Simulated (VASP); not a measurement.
**Band gap of BiPbIO2 at several levels of theory**

How does the band gap of BiPbIO2 depend on the functional? The starting structure is a computed structure from the Materials Project. Cell and atoms stay as given. Meshes and data sets differ where the inputs say so.

Method: Kohn-Sham DFT with plane waves and PAW; LDA, PBE, r2SCAN, TB-mBJ, LDA + spin-orbit coupling, r2SCAN + spin-orbit coupling, TB-mBJ + spin-orbit coupling and HSE06, in VASP 6.6.1.

## Step 1: The starting structure

It takes space group I4mm (No. 107, tetragonal). Conventional cell: a = 4.073 Å, b = 4.073 Å, c = 13.883 Å, α = 90.00°, β = 90.00°, γ = 90.00°. Nearest to Bi lie 4 O at 2.31 Å and 4 I at 3.63 Å. Nearest to Pb lie 4 O at 2.44 Å and 4 I at 3.69 Å. Nearest to I lie 4 Bi at 3.63 Å and 4 Pb at 3.69 Å. O has 2 Bi at 2.31 Å and 2 Pb at 2.44 Å nearest. Farther neighbours and most contacts between anions are not listed.

Coordinates:

```cif
data_structure
_symmetry_space_group_name_H-M 'I4mm'
_symmetry_Int_Tables_number 107
_cell_length_a 4.0735
_cell_length_b 4.0735
_cell_length_c 13.8833
_cell_angle_alpha 90.000
_cell_angle_beta 90.000
_cell_angle_gamma 90.000
_cell_volume 230.37
loop_
_atom_site_label
_atom_site_type_symbol
_atom_site_symmetry_multiplicity
_atom_site_Wyckoff_symbol
_atom_site_fract_x
_atom_site_fract_y
_atom_site_fract_z
_atom_site_occupancy
Bi1 Bi 2 a 0.00000 0.00000 0.33422 1
Pb1 Pb 2 a 0.50000 0.50000 0.15957 1
I1 I 2 a 0.50000 0.50000 0.49335 1
O1 O 4 b 0.50000 0.00000 0.25643 1
```

## Step 2: Bands with LDA

LDA, the lowest rung, knows the local density alone.

INCAR

```
SYSTEM = BiPbIO2
PREC = Accurate
ENCUT = 460
EDIFF = 1E-06
NELM = 100
ISMEAR = 0
SIGMA = 0.03
LREAL = .FALSE.
ALGO = Normal
GGA = CA
NBANDS = 39
LORBIT = 11
LWAVE = .FALSE.
LCHARG = .FALSE.
KPAR = 4
```

POSCAR

```
BiPbIO2
1.0
   -2.0367310000      2.0367310000      6.9416400000
    2.0367310000     -2.0367310000      6.9416400000
    2.0367310000      2.0367310000     -6.9416400000
Bi Pb I O
1 1 1 2
Direct
    0.3342220000      0.3342220000      0.0000000000
    0.6595680000      0.6595680000      0.0000000000
    0.9933470000      0.9933470000      0.0000000000
    0.2564310000      0.7564310000      0.5000000000
    0.7564310000      0.2564310000      0.5000000000
```

KPOINTS

```
Automatic mesh
0
Gamma
8 8 8
0 0 0
```

KPOINTS_OPT

```
Line mode
8
Line-mode
Reciprocal
  0.00000000   0.00000000   0.00000000 GAMMA
  0.00000000   0.00000000   0.50000000 X

  0.00000000   0.00000000   0.50000000 X
 -0.04304405   0.04304405   0.50000000 Y

 -0.04304405   0.04304405   0.50000000 Y
 -0.27152203   0.27152203   0.27152203 S

 -0.27152203   0.27152203   0.27152203 S
  0.00000000   0.00000000   0.00000000 GAMMA

  0.00000000   0.00000000   0.00000000 GAMMA
  0.50000000   0.50000000  -0.50000000 Z

  0.50000000   0.50000000  -0.50000000 Z
  0.27152203   0.72847797  -0.27152203 S1

  0.27152203   0.72847797  -0.27152203 S1
  0.00000000   0.50000000   0.00000000 N

  0.00000000   0.50000000   0.00000000 N
  0.25000000   0.25000000   0.25000000 P

  0.25000000   0.25000000   0.25000000 P
  0.50000000   0.50000000  -0.04304405 Y1

  0.50000000   0.50000000  -0.04304405 Y1
  0.50000000   0.50000000  -0.50000000 Z

  0.00000000   0.00000000   0.50000000 X
  0.25000000   0.25000000   0.25000000 P
```

Potentials, in the order of the species: Bi_d, Pb_d, I and O (LDA family, release 64).

The run is started by

```
mpirun -np 4 vasp_std
```

The program printed:

```text
[banner, memory and clock lines left out]
running    4 mpi-ranks, on    1 nodes
 distrk:  each k-point on    1 cores,    4 groups
 distr:  one band on    1 cores,    1 groups

 POSCAR found type information on POSCAR BiPbI O
 POSCAR found :  4 types and       5 ions
 LDA part: xc-table for (Slater(with rela. corr.)+CA(PZ))
 , standard interpolation
 POSCAR, INCAR and KPOINTS ok, starting setup
 FFT: planning ... GRIDC
 FFT: planning ... GRID_SOFT
 FFT: planning ... GRID
 WAVECAR not read
 entering main loop
       N       E                     dE             d eps       ncg     rms          rms(c)
DAV:   1     0.510862943667E+03    0.51086E+03   -0.20498E+04  4602   0.122E+03
DAV:   2     0.362405153700E+02   -0.47462E+03   -0.43861E+03  4726   0.376E+02
DAV:   3    -0.289140973500E+02   -0.65155E+02   -0.62737E+02  5599   0.150E+02
DAV:   4    -0.320154981864E+02   -0.31014E+01   -0.30855E+01  5477   0.347E+01
DAV:   5    -0.321498485879E+02   -0.13435E+00   -0.13433E+00  6656   0.747E+00    0.121E+01
DAV:   6    -0.281111684309E+02    0.40387E+01   -0.11530E+01  6855   0.370E+01    0.608E+00
DAV:   7    -0.278136119593E+02    0.29756E+00   -0.23803E+00  5940   0.992E+00    0.276E+00
DAV:   8    -0.277702645018E+02    0.43347E-01   -0.62267E-01  5458   0.367E+00    0.960E-01
DAV:   9    -0.277555927320E+02    0.14672E-01   -0.17813E-02  7023   0.139E+00    0.315E-01
DAV:  10    -0.277562443706E+02   -0.65164E-03   -0.67951E-03  6070   0.655E-01    0.155E-01
DAV:  11    -0.277560119195E+02    0.23245E-03   -0.99051E-04  7511   0.237E-01    0.360E-02
DAV:  12    -0.277560195862E+02   -0.76667E-05   -0.15951E-04  6023   0.756E-02    0.273E-02
DAV:  13    -0.277560170335E+02    0.25528E-05   -0.19078E-05  6877   0.240E-02    0.908E-03
DAV:  14    -0.277560169152E+02    0.11823E-06   -0.12889E-06  3803   0.888E-03
   1 F= -.27756017E+02 E0= -.27756017E+02  d E =-.140107E-18
 Start KPOINTS_OPT (optional k-point list driver)
k-point batch [1-59\88]
       N       E                     dE             ncg
DAV:   1     0.123064647733E+05   -0.42204E+05     4609
DAV:   2    -0.149048136964E+05   -0.27211E+05     4671
DAV:   3    -0.186266080274E+05   -0.37218E+04     5676
DAV:   4    -0.188062473693E+05   -0.17964E+03     5494
DAV:   5    -0.188137547929E+05   -0.75074E+01     6611
DAV:   6    -0.188139420935E+05   -0.18730E+00     6095
DAV:   7    -0.188139475690E+05   -0.54755E-02     6707
DAV:   8    -0.188139476568E+05   -0.87823E-04     6095
DAV:   9    -0.188139476585E+05   -0.16338E-05     3542
DAV:  10    -0.188139476590E+05   -0.48686E-06     3512
k-point batch [60-88\88]
       N       E                     dE             ncg
DAV:   1     0.270868106112E+05   -0.34468E+05     2262
DAV:   2     0.137899988134E+05   -0.13297E+05     2334
DAV:   3     0.120320965678E+05   -0.17579E+04     2779
DAV:   4     0.119507753443E+05   -0.81321E+02     2701
DAV:   5     0.119472386695E+05   -0.35367E+01     3312
DAV:   6     0.119471534910E+05   -0.85178E-01     3004
DAV:   7     0.119471510084E+05   -0.24827E-02     3336
DAV:   8     0.119471509662E+05   -0.42133E-04     2964
DAV:   9     0.119471509654E+05   -0.80565E-06     1752
```

It took 2.6 min on 4 MPI ranks of Intel Xeon 6975P-C (Granite Rapids), shared host; peak memory 2.1 GiB.

Lines that name or quote the potential files are left out of all logs, and their timing lines are given in words.

From OUTCAR (step 2):

```text
ion  position               nearest neighbor table
   1  0.334  0.334  0.000-   4 2.31   5 2.31   4 2.31   5 2.31   3 3.63   3 3.63   3 3.63   3 3.63
                             2 3.77   2 3.77   2 3.77   2 3.77
   2  0.660  0.660  0.000-   4 2.44   5 2.44   4 2.44   5 2.44   3 3.69   3 3.69   3 3.69   3 3.69
                             1 3.77   1 3.77   1 3.77   1 3.77
   3  0.993  0.993  0.000-   1 3.63   1 3.63   1 3.63   1 3.63   2 3.69   2 3.69   2 3.69   2 3.69

  LATTYP: Found a body centered tetragonal cell.
 ALAT       =     4.0734620000
 C/A-ratio  =     3.4082262213

 Subroutine GETGRP returns: Found  8 space group operations
 (whereof  8 operations were pure point group operations)

The static configuration has the point symmetry C_4v.

 Found     59 irreducible k-points:

   k-points           NKPTS =     59   k-points in BZ     NKDIM =     59   number of bands    NBANDS=     39

   dimension x,y,z NGX =    54 NGY =   54 NGZ =   54
   dimension x,y,z NGXF=   108 NGYF=  108 NGZF=  108

   ENCUT  =  460.0 eV  33.81 Ry    5.81 a.u.  13.14 13.14 13.14*2*pi/ulx,y,z

   NELECT =      48.0000    total number of electrons

 k-points in reciprocal lattice and weights: Automatic mesh
   0.00000000  0.00000000  0.00000000       0.002
   0.12500000 -0.00000000  0.00000000       0.016
   0.25000000 -0.00000000  0.00000000       0.016
   0.37500000 -0.00000000  0.00000000       0.016
   0.50000000 -0.00000000  0.00000000       0.008
   0.12500000  0.12500000  0.00000000       0.016
   0.25000000  0.12500000  0.00000000       0.031
   0.37500000  0.12500000  0.00000000       0.031
   0.50000000  0.12500000  0.00000000       0.031
[...]
-0.37500000 -0.37500000  0.37500000       0.004
   0.50000000  0.50000000  0.50000000       0.002

 average (electrostatic) potential at core
       1-105.9526       2 -91.3420       3 -90.6893       4 -70.6334       5 -70.6334

 E-fermi :   4.6203

 k-point     1 :       0.0000    0.0000    0.0000
  band No.  band energies     occupation
    ...
     20       2.9153      2.00000
     21       2.9153      2.00000
     22       3.9509      2.00000
     23       3.9509      2.00000
     24       3.9512      2.00000
     25       6.1023      0.00000
     26       8.7966      0.00000
     27       9.4897      0.00000
     28       9.4897      0.00000
     29      10.4408      0.00000
    ...

 k-point     2 :       0.1250   -0.0000    0.0000
  band No.  band energies     occupation
    ...
     20       2.8680      2.00000
     21       3.0620      2.00000
     22       3.5996      2.00000
     23       4.0123      2.00000
     24       4.1114      2.00000
     25       6.6021      0.00000
     26       8.5007      0.00000
     27       9.2062      0.00000
     28       9.4214      0.00000
     29      10.2303      0.00000
    ...

 k-point     3 :       0.2500   -0.0000    0.0000
  band No.  band energies     occupation
    ...
     20       2.5599      2.00000
     21       3.1604      2.00000
     22       3.6862      2.00000
     23       4.1717      2.00000
     24       4.1758      2.00000
     25       7.2634      0.00000
     26       8.2890      0.00000
     27       8.8460      0.00000
     28       9.3292      0.00000
     29      10.1501      0.00000
    ...

  Total       -4.2994526     -4.2994526     -3.5316890      0.0000000      0.0000000      0.0000000
  in kB      -59.8045632    -59.8045632    -49.1251177      0.0000000      0.0000000      0.0000000
  external PRESSURE =     -56.2447480 kB  Pullay stress =       0.0000000 kB

  energy-cutoff  :      460.00
  volume of cell :      115.18
      direct lattice vectors                 reciprocal lattice vectors
    -2.036731000  2.036731000  6.941640000     0.000000000  0.245491427  0.072029088
     2.036731000 -2.036731000  6.941640000     0.245491427  0.000000000  0.072029088
     2.036731000  2.036731000 -6.941640000     0.245491427  0.245491427  0.000000000

 POSITION                                       TOTAL-FORCE (eV/Angst)
 -----------------------------------------------------------------------------------
      0.00000      0.00000      4.64010        -0.000000     -0.000000     -0.556119
      0.00000      0.00000      9.15697        -0.000000     -0.000000      0.592364
      0.00000      0.00000     13.79091         0.000000      0.000000     -0.094151
      2.03673     -0.00000      3.56010         0.000000      0.000000      0.028953
     -0.00000      2.03673      3.56010         0.000000      0.000000      0.028953
 -----------------------------------------------------------------------------------
    total drift:                               -0.000001     -0.000001      0.000052

  FREE ENERGIE OF THE ION-ELECTRON SYSTEM (eV)
  ---------------------------------------------------
  free  energy   TOTEN  =       -27.7560169152 eV

  energy  without entropy=      -27.7560169152  energy(sigma->0) =      -27.75601692

 total charge
# of ion       s       p       d       tot
------------------------------------------
    1        1.614   0.907  10.004  12.524
    2        1.463   0.490   9.858  11.810
    3        1.513   2.777   0.010   4.300
    4        1.573   3.356   0.000   4.928
    5        1.573   3.356   0.000   4.928
--------------------------------------------------
tot          7.736  10.885  19.871  38.492

[... 3 further parts left out ...]
```

Spin-orbit coupling is off here; with elements this heavy it can split and shift levels by tenths of an eV, and by up to about 1 eV where a band edge is a 6p state. At this level the cell is under a tension of 5.6 GPa, so at these settings it is away from equilibrium.

LDA gives a least gap of 1.662 eV, and a least direct gap of 2.039 eV.

## Step 3: Bands with PBE

PBE, the usual starting point, adds the gradient of the density.

INCAR, as its differences from that of step 2:

```diff
@@ -9,3 +9,3 @@
 ALGO = Normal
-GGA = CA
+GGA = PE
 NBANDS = 39
```

POSCAR is that of step 2.

KPOINTS is that of step 2.

KPOINTS_OPT is that of step 2.

Potentials, in the order of the species: Bi_d, Pb_d, I and O (PBE family, release 64).

The run is started by

```
mpirun -np 4 vasp_std
```

The program printed:

```text
[banner, memory and clock lines left out]
running    4 mpi-ranks, on    1 nodes
[...]
LDA part: xc-table for (Slater+PW92), standard interpolation
 POSCAR, INCAR and KPOINTS ok, starting setup
[...]
entering main loop
       N       E                     dE             d eps       ncg     rms          rms(c)
DAV:   1     0.516464012940E+03    0.51646E+03   -0.20531E+04  4602   0.122E+03
DAV:   2     0.405052247889E+02   -0.47596E+03   -0.43954E+03  4718   0.378E+02
DAV:   3    -0.256790573983E+02   -0.66184E+02   -0.63791E+02  5592   0.151E+02
DAV:   4    -0.288147363138E+02   -0.31357E+01   -0.31198E+01  5477   0.349E+01
[...]
DAV:  13    -0.243798064385E+02    0.75361E-06   -0.22736E-05  6847   0.268E-02    0.115E-02
DAV:  14    -0.243798076000E+02   -0.11615E-05   -0.36413E-06  4991   0.154E-02    0.294E-03
DAV:  15    -0.243798075359E+02    0.64087E-07   -0.52499E-07  3574   0.617E-03
   1 F= -.24379808E+02 E0= -.24379808E+02  d E =-.132168E-26
 Start KPOINTS_OPT (optional k-point list driver)
k-point batch [1-59\88]
       N       E                     dE             ncg
DAV:   1     0.130400539680E+05   -0.41471E+05     4609
DAV:   2    -0.142391312419E+05   -0.27279E+05     4671
DAV:   3    -0.180024994896E+05   -0.37634E+04     5692
DAV:   4    -0.181834256975E+05   -0.18093E+03     5470
[...]
DAV:   8    -0.181911453966E+05   -0.95299E-04     6048
DAV:   9    -0.181911453985E+05   -0.18342E-05     3480
DAV:  10    -0.181911453990E+05   -0.54034E-06     3512
k-point batch [60-88\88]
       N       E                     dE             ncg
DAV:   1     0.274501229737E+05   -0.34105E+05     2262
DAV:   2     0.141130033558E+05   -0.13337E+05     2350
DAV:   3     0.123403449198E+05   -0.17727E+04     2780
DAV:   4     0.122587127405E+05   -0.81632E+02     2692
DAV:   5     0.122551558840E+05   -0.35569E+01     3335
DAV:   6     0.122550637332E+05   -0.92151E-01     2932
DAV:   7     0.122550604201E+05   -0.33131E-02     3375
DAV:   8     0.122550603713E+05   -0.48827E-04     2908
DAV:   9     0.122550603703E+05   -0.98070E-06     1783
```

It took 2.7 min on 4 MPI ranks; peak memory 2.2 GiB; 11 min of CPU time.

From OUTCAR (step 3):

```text
  Total       -0.1509103     -0.1509103      0.0266244      0.0000000      0.0000000      0.0000000
  in kB       -2.0991335     -2.0991335      0.3703397      0.0000000      0.0000000      0.0000000
  external PRESSURE =      -1.2759758 kB  Pullay stress =       0.0000000 kB

 POSITION                                       TOTAL-FORCE (eV/Angst)
 -----------------------------------------------------------------------------------
      0.00000      0.00000      4.64010        -0.000000     -0.000000     -0.094002
      0.00000      0.00000      9.15697         0.000000      0.000000      0.121299
      0.00000      0.00000     13.79091         0.000000      0.000000     -0.058307
      2.03673     -0.00000      3.56010        -0.000000      0.000000      0.015505
     -0.00000      2.03673      3.56010         0.000000     -0.000000      0.015505
 -----------------------------------------------------------------------------------
    total drift:                               -0.000001     -0.000001     -0.000297

  FREE ENERGIE OF THE ION-ELECTRON SYSTEM (eV)
  ---------------------------------------------------
  free  energy   TOTEN  =       -24.3798075359 eV

  energy  without entropy=      -24.3798075359  energy(sigma->0) =      -24.37980754

[... 2 parts as in an earlier step ...]

[... 1 further part left out ...]
[key lines of the parts left out:]
E-fermi :   4.9210
```

PBE gives a least gap of 1.764 eV, and a least direct gap of 2.180 eV. The least gap is +0.102 eV from that of LDA.

## Step 4: Bands with r2SCAN

r2SCAN adds the kinetic-energy density, costs more than a GGA and is run with LASPH.

INCAR, as its differences from that of step 3:

```diff
@@ -9,3 +9,4 @@
 ALGO = Normal
-GGA = PE
+METAGGA = R2SCAN
+LASPH = .TRUE.
 NBANDS = 39
```

POSCAR is that of step 3.

KPOINTS is that of step 3.

KPOINTS_OPT is that of step 3.

The run is started by

```
mpirun -np 4 vasp_std
```

The program printed:

```text
[banner, memory and clock lines left out]
running    4 mpi-ranks, on    1 nodes
[...]
|                                                                             |
|               ----> ADVICE to this user running VASP <----                  |
|                                                                             |
|     You enforced a specific xc type in the INCAR file but a different       |
|     [... a line on the potential file left out ...]
|     I HOPE YOU KNOW WHAT YOU ARE DOING!                                     |
|                                                                             |

 LDA part: xc-table for (None), standard interpolation
 POSCAR, INCAR and KPOINTS ok, starting setup
[...]
entering main loop
       N       E                     dE             d eps       ncg     rms          rms(c)
DAV:   1     0.385868177928E+03    0.38587E+03   -0.20980E+04  4602   0.125E+03
DAV:   2    -0.103175256585E+03   -0.48904E+03   -0.45224E+03  4695   0.385E+02
[...]
DAV:  14    -0.157341835411E+03   -0.97537E-05   -0.15612E-05  5863   0.336E-02    0.126E-02
DAV:  15    -0.157341835412E+03   -0.15070E-08   -0.27507E-06  4943   0.108E-02
   1 F= -.15734184E+03 E0= -.15734184E+03  d E =-.273591E-27
 Start KPOINTS_OPT (optional k-point list driver)
k-point batch [1-59\88]
       N       E                     dE             ncg
DAV:   1     0.124035360320E+05   -0.42107E+05     4609
DAV:   2    -0.159311804275E+05   -0.28335E+05     4680
DAV:   3    -0.198254055684E+05   -0.38942E+04     5684
DAV:   4    -0.200091142979E+05   -0.18371E+03     5502
[...]
DAV:   8    -0.200171146263E+05   -0.91644E-04     6078
DAV:   9    -0.200171146282E+05   -0.19101E-05     3467
DAV:  10    -0.200171146288E+05   -0.58208E-06     3526
k-point batch [60-88\88]
       N       E                     dE             ncg
DAV:   1     0.271384627821E+05   -0.34417E+05     2262
DAV:   2     0.132693164278E+05   -0.13869E+05     2374
DAV:   3     0.114421957477E+05   -0.18271E+04     2756
DAV:   4     0.113595944042E+05   -0.82601E+02     2759
DAV:   5     0.113561213943E+05   -0.34730E+01     3282
DAV:   6     0.113560363615E+05   -0.85033E-01     3078
DAV:   7     0.113560347059E+05   -0.16555E-02     3258
DAV:   8     0.113560346574E+05   -0.48486E-04     3007
DAV:   9     0.113560346566E+05   -0.88199E-06     1723
```

The job ended after 9.7 min (4 MPI ranks; peak memory 2.3 GiB).

Parts of OUTCAR (step 4):

```text
  Total       -1.6584521     -1.6584521     -1.2083255      0.0000000      0.0000000      0.0000000
  in kB      -23.0687520    -23.0687520    -16.8075770      0.0000000      0.0000000      0.0000000
  external PRESSURE =     -20.9816937 kB  Pullay stress =       0.0000000 kB

 POSITION                                       TOTAL-FORCE (eV/Angst)
 -----------------------------------------------------------------------------------
      0.00000      0.00000      4.64010        -0.000000     -0.000000     -0.474133
      0.00000      0.00000      9.15697         0.000000      0.000000      0.387956
      0.00000      0.00000     13.79091         0.000000      0.000000     -0.056180
      2.03673     -0.00000      3.56010         0.000000      0.000000      0.071179
     -0.00000      2.03673      3.56010         0.000000      0.000000      0.071179
 -----------------------------------------------------------------------------------
    total drift:                                0.000001      0.000001     -0.000771

  FREE ENERGIE OF THE ION-ELECTRON SYSTEM (eV)
  ---------------------------------------------------
  free  energy   TOTEN  =      -157.3418354124 eV

  energy  without entropy=     -157.3418354124  energy(sigma->0) =     -157.34183541

[... 2 parts as in an earlier step ...]

[... 1 further part left out ...]
[key lines of the parts left out:]
E-fermi :   4.6641
```

r2SCAN gives a least gap of 2.122 eV, and a least direct gap of 2.532 eV. The least gap is +0.460 eV from that of LDA.

(Continued in part 2 of 3.)

[Lines on the potential files, build, host, timing and source positions are cut from VASP's logs without a mark.]

[Logs are printed without paths, hosts, clocks, repeated set-up lines and the standing remarks that a program may print on its own settings, such as how far it seeks lower states.]

[Hosts, paths, dates, database ids (printed as entryN), source tags and the programs' standing remarks are cut or masked in the printed files.]
